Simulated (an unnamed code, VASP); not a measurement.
# Cross-check of TiO2 between VASP and the unnamed code, part 2 of 2

Aim: how closely do two programs agree when they are given the same cell, functional and k mesh? The cell is taken from a series of runs on this material, whose earlier steps may have relaxed, scaled, displaced or heated it; both programs get it as it stands.

VASP 6.6.1 and the unnamed code.

So far: The structure; VASP: relaxation of cell and atoms, PBEsol.

## Step 3: unnamed code: relaxation of cell and atoms, PBEsol

Level of this step: the unnamed code beside VASP: Kohn-Sham DFT, plane waves, PBEsol (unnamed code).

The unnamed code runs on its PAW soft_1 files.

The same cell, functional and mesh now go to the unnamed code.

input.yaml reads:

```yaml
crystal:
  lattice:
    - [2.9482112953, -6.07523e-05, 0.0001169537]
    - [0.0001103256, 4.7092333214, -0.0273201354]
    - [1.4738209347, 0.2012986277, 7.0553733323]
  atoms:
    - { symbol: Ti, position: [0.6619835489, 0.5144316687, 0.6840423275] }
    - { symbol: Ti, position: [0.3453256224, 0.4863214732, 0.3173658685] }
    - { symbol: Ti, position: [0.0034978234, 0.0003762521, 0.0007039941] }
    - { symbol: O, position: [0.5672047511, 0.8125992076, 0.8736329136] }
    - { symbol: O, position: [0.2280275242, 0.7012135654, 0.5519928497] }
    - { symbol: O, position: [0.9054974993, 0.6965590964, 0.1970677866] }
    - { symbol: O, position: [0.1018610909, 0.304193605, 0.8043390583] }
    - { symbol: O, position: [0.7793195017, 0.2995391688, 0.4494141679] }
    - { symbol: O, position: [0.4401336281, 0.1881529729, 0.1277740237] }
kpoints:
  mp_grid: { grid: [8, 6, 8] }
hamiltonian:
  xc: pbesol
  pseudopotentials: { kind: paw, paw: { folder: soft_1 }, xc_functional: pbe }
scf:
  occupations: { method: fixed }
output:
  forces: true
  stress: true
  eigenvalues: true
basis:
  ecutwfc: 600.0
relax:
  adjacent_minimum: "off"
  f_tol: 0.001
  max_steps: 60
  cell: { stress_tol: 0.01 }
```

On the command line:

```
$ dft run input.yaml --threads 4 --pin off --max-ram 16384MiB --backend cpu --events-out ev --progress --plain --runs-dir out
```

Numbers of over 12 decimals in the logs are rounded to 6 here.

What it wrote:

```text
Warning: the atoms were moved onto the symmetric positions of the space group found under crystal.symmetry.tolerance 1.0e-5 (fractional; no operation is sought that the atoms, as they stand in a round, miss by more than twice it, and no atom is moved by as much as it), and the run uses the moved positions. Before a round's move an operation carried an atom to 1.31e-5 Å from where it should land, the largest such dist [...]
Engine: dft, aarch64-unknown-linux-gnu
Pseudopotentials: kind: paw
Pseudopotential: Ti, paw, valence charge 12, recommended cutoff 420 eV (normal), soft_1/Ti.paw
Pseudopotential: O, paw, valence charge 6, recommended cutoff 420 eV (normal), soft_1/O.paw
Functional definition: PBEsol
  exchange = pbesol_x
  correlation = pbesol_c
Crystal: 9 atoms, lattice volume = 97.971 Å³
Basis set: ecut = 600 eV, 3243 PW (Γ), exchange–correlation on 48×80×120 points (8 copies of the dense FFT grid, shifted against one another)
Bands: 45, of which v1, the nominal top of the filled ones, is band 36 counted from 1 (35 counted from 0)
Symmetry: 2 space group operations
Space group: C2 (ITA 5), of the structure as read, at distance tolerance 4.6e-5 Å
k-points: 114 of 384 (time reversal used)
Non-local potential: Ti, projectors of the file, l = 0: 3, l = 1: 2, l = 2: 3, l = 3: 1
Non-local potential: O, projectors of the file, l = 0: 2, l = 1: 2, l = 2: 1
PAW form: soft (Blöchl's): semilocal exchange-correlation on the pseudo side does not see the compensation charge
[...]
relax step   1: F+E_penalty+E_count = -10799.22941210 eV  Δ(F+E_penalty+E_count) = +0.000e0 eV  max|allowed force component| = 1.112e-3 eV/Å  Δτ_max = 0.0000 Å  P = +0.003 GPa  Ω = 97.971 Å³  (12 SCF iters, dr2 threshold 1.00e-7 eV, accepted)
[...]
relax step   2: F+E_penalty+E_count = -10799.22941255 eV  Δ(F+E_penalty+E_count) = -4.541e-7 eV  max|allowed force component| = 6.003e-4 eV/Å  Δτ_max = 0.0002 Å  P = +0.001 GPa  Ω = 97.973 Å³  energy of the carried Pulay correction = -2.924e-7 eV  (7 SCF iters, dr2 threshold 7.73e-11 eV, accepted)
[...]
relax step   3: F+E_penalty+E_count = -10799.22941298 eV  Δ(F+E_penalty+E_count) = -4.263e-7 eV  max|allowed force component| = 6.004e-4 eV/Å  Δτ_max = 0.0000 Å  P = +0.001 GPa  Ω = 97.973 Å³  stress off target by 1.70e-3 GPa  SCF on the basis re-selected at this cell (its energy is not comparable with the rows above)  (6 SCF iters)
basis re-selected at this cell: Δ(F+E_penalty+E_count) = -4.263e-7 eV, ΔP = +0.000 GPa vs the last step (what re-selecting the basis moved, of the pressure what is left beyond the Pulay correction that the steps carried, after the strain that the cell walked since its last selection, with what the two solves' SCF thresholds leave and, on support functions, any second-order correction that the steps lacked; it is no m [...]
SCF converged after 6 iterations
Free energy (F): -10799.229413 eV
Harris-Foulkes:  -10799.229413 eV  (|F-HF|=5.46e-12)
Internal energy: -10799.229413 eV  (E = F + TS)
E sigma→0 (E₀):  -10799.229413 eV
Fermi energy:    7.874158 eV
--- Per-component energies (eV) ---
  E_band       = -651.668995
  E_kinetic    = 1844.420897
  E_local      = -5366.881051  (includes V_loc(G=0)·N_el)
  E_nonlocal   = 491.311064
  E_hartree    = 2064.765655
  E_xc         = -771.971716
  E_vxc        = -981.991721  (∫ρ·V_xc dr)
  E_paw        = -3985.709014  (= ΣΔE_a)
  E_vpaw       = -768.060606  (= ΣTr[D̂ρ^β])
  E_aug_tail   = 0.001129  (compensation charges beyond the density's cutoff)
  E_ewald      = -5075.796259
  E_core_change = 0.629881  (= ΣΔE_core)
  E_smearing   = -0.000000  (= −TS)
  E_closure    = -0.000000  (closes the sum)
  Σ components = -10799.229413   (vs F -10799.229413, Δ=0.00e0)
--- Forces (eV/Å), atoms counted from 1 ---
  atom   1  Ti     0.00006571     0.00011539     0.00013111
  atom   2  Ti     0.00006571    -0.00011539    -0.00013111
  atom   3  Ti     0.00024269    -0.00000001     0.00000001
  atom   4  O     -0.00010586    -0.00028549     0.00013630
  atom   5  O     -0.00003050    -0.00011838     0.00060035
  atom   6  O     -0.00005075     0.00057867     0.00029582
  atom   7  O     -0.00005076    -0.00057867    -0.00029583
  atom   8  O     -0.00003044     0.00011838    -0.00060036
  atom   9  O     -0.00010584     0.00028549    -0.00013630
  max |Σ_I F_I| component: 3.82e-8 eV/Å
--- Stress (GPa, compression-positive) ---
        0.001696      -0.000000       0.000000
       -0.000000       0.000609       0.001164
        0.000000       0.001164      -0.000293
  P = ⅓ Tr σ = 0.0007 GPa (0.007 kbar)
--- Band table (eV; the first three rows and the last of 114) ---
  k-point 0: bands = [... 32 lower, 7.4597, 7.5111, 7.6079, 7.8159, 10.1638, 10.5892, 10.7024, 10.8275, ... 5 higher]
  k-point 1: bands = [... 32 lower, 7.4055, 7.4113, 7.5209, 7.8588, 10.1937, 10.6365, 10.6991, 10.7766, ... 5 higher]
  k-point 2: bands = [... 32 lower, 7.2444, 7.2811, 7.3735, 7.8742, 10.2594, 10.6668, 10.6971, 10.7607, ... 5 higher]
  k-point 113: bands = [... 32 lower, 6.5569, 7.1438, 7.1565, 7.3196, 10.3117, 10.4786, 10.9261, 11.3631, ... 5 higher]
--- Relaxed structure (2 steps of the walk, 2 accepted, 1 SCFs on fresh bases) ---
  F+E_penalty+E_count = -10799.22941298 eV   max|allowed force component| = 6.004e-4 eV/Å   (the final SCF, on the basis selected at the relaxed cell)
  cell:  # Å, volume = 97.9733 Å³
    - [2.948198, -6.455970990784387e-5, 0.000118938]
    - [0.000104231, 4.709423, -0.027372]
    - [1.473819, 0.201227, 7.055296]
  atoms:
    - { symbol: Ti, position: [0.661982, 0.514410, 0.684049] }
    - { symbol: Ti, position: [0.345327, 0.486343, 0.317358] }
    - { symbol: Ti, position: [0.0034997, 0.000376334, 0.000703666] }
    - { symbol: O, position: [0.567202, 0.812581, 0.873640] }
    - { symbol: O, position: [0.228021, 0.701194, 0.552007] }
    - { symbol: O, position: [0.905488, 0.696602, 0.197084] }
    - { symbol: O, position: [0.101869, 0.304150, 0.804323] }
    - { symbol: O, position: [0.779325, 0.299559, 0.449400] }
    - { symbol: O, position: [0.440138, 0.188172, 0.127767] }
```

It took 63 s on 4 threads of Arm Neoverse V2, shared host; peak memory 0.9 GiB.

Reading the cycles: dr2 is the Hartree energy of the density residual (eV), the measure of convergence; HF is the Harris–Foulkes estimate of the energy, which meets the free energy F at convergence.

## Step 4: Comparison

Known differences besides the potentials themselves: fixed occupations in the unnamed code, narrow Gaussian smearing in VASP; the unnamed code makes its cores anew for this functional, VASP keeps those of its PBE data sets; the unnamed code adds a Pulay correction to the stress that steers its cell, VASP none. Total energies have different zeros and are not compared.

The two programs side by side:

| quantity | unnamed code | VASP | difference |
| --- | --- | --- | --- |
| volume (Å³) | 97.97 | 98.07 | -0.10 % |
| edge a after relaxation, in the typed setting (Å) | 2.948 | 2.951 | -0.09 % |
| edge b after relaxation, in the typed setting (Å) | 4.710 | 4.705 | +0.10 % |
| edge c after relaxation, in the typed setting (Å) | 7.210 | 7.218 | -0.11 % |

## Step 5: Summary of results

```json
{
  "difference in edge c after relaxation, in the typed setting (relaxation of cell and atoms, PBEsol)": "-0.11 %"
}
```

The difference in edge c after relaxation, in the typed setting is -0.11 % (relaxation of cell and atoms, PBEsol), within the 1.2 % picked in this series as the mark of a large difference, as far as the stopping tolerances let one tell. How closely two codes agree says nothing of how well the functional describes the real material.

[Lines on the potential files, build, host, timing and source positions are cut from VASP's logs without a mark.]

[Logs are printed without paths, hosts, clocks, repeated set-up lines and the standing remarks that a program may print on its own settings, such as how far it seeks lower states.]

[Hosts, paths, dates, database ids (printed as entryN), source tags and the programs' standing remarks are cut or masked in the printed files.]

[VASP runs that did not converge can be left out without a line of their own.]
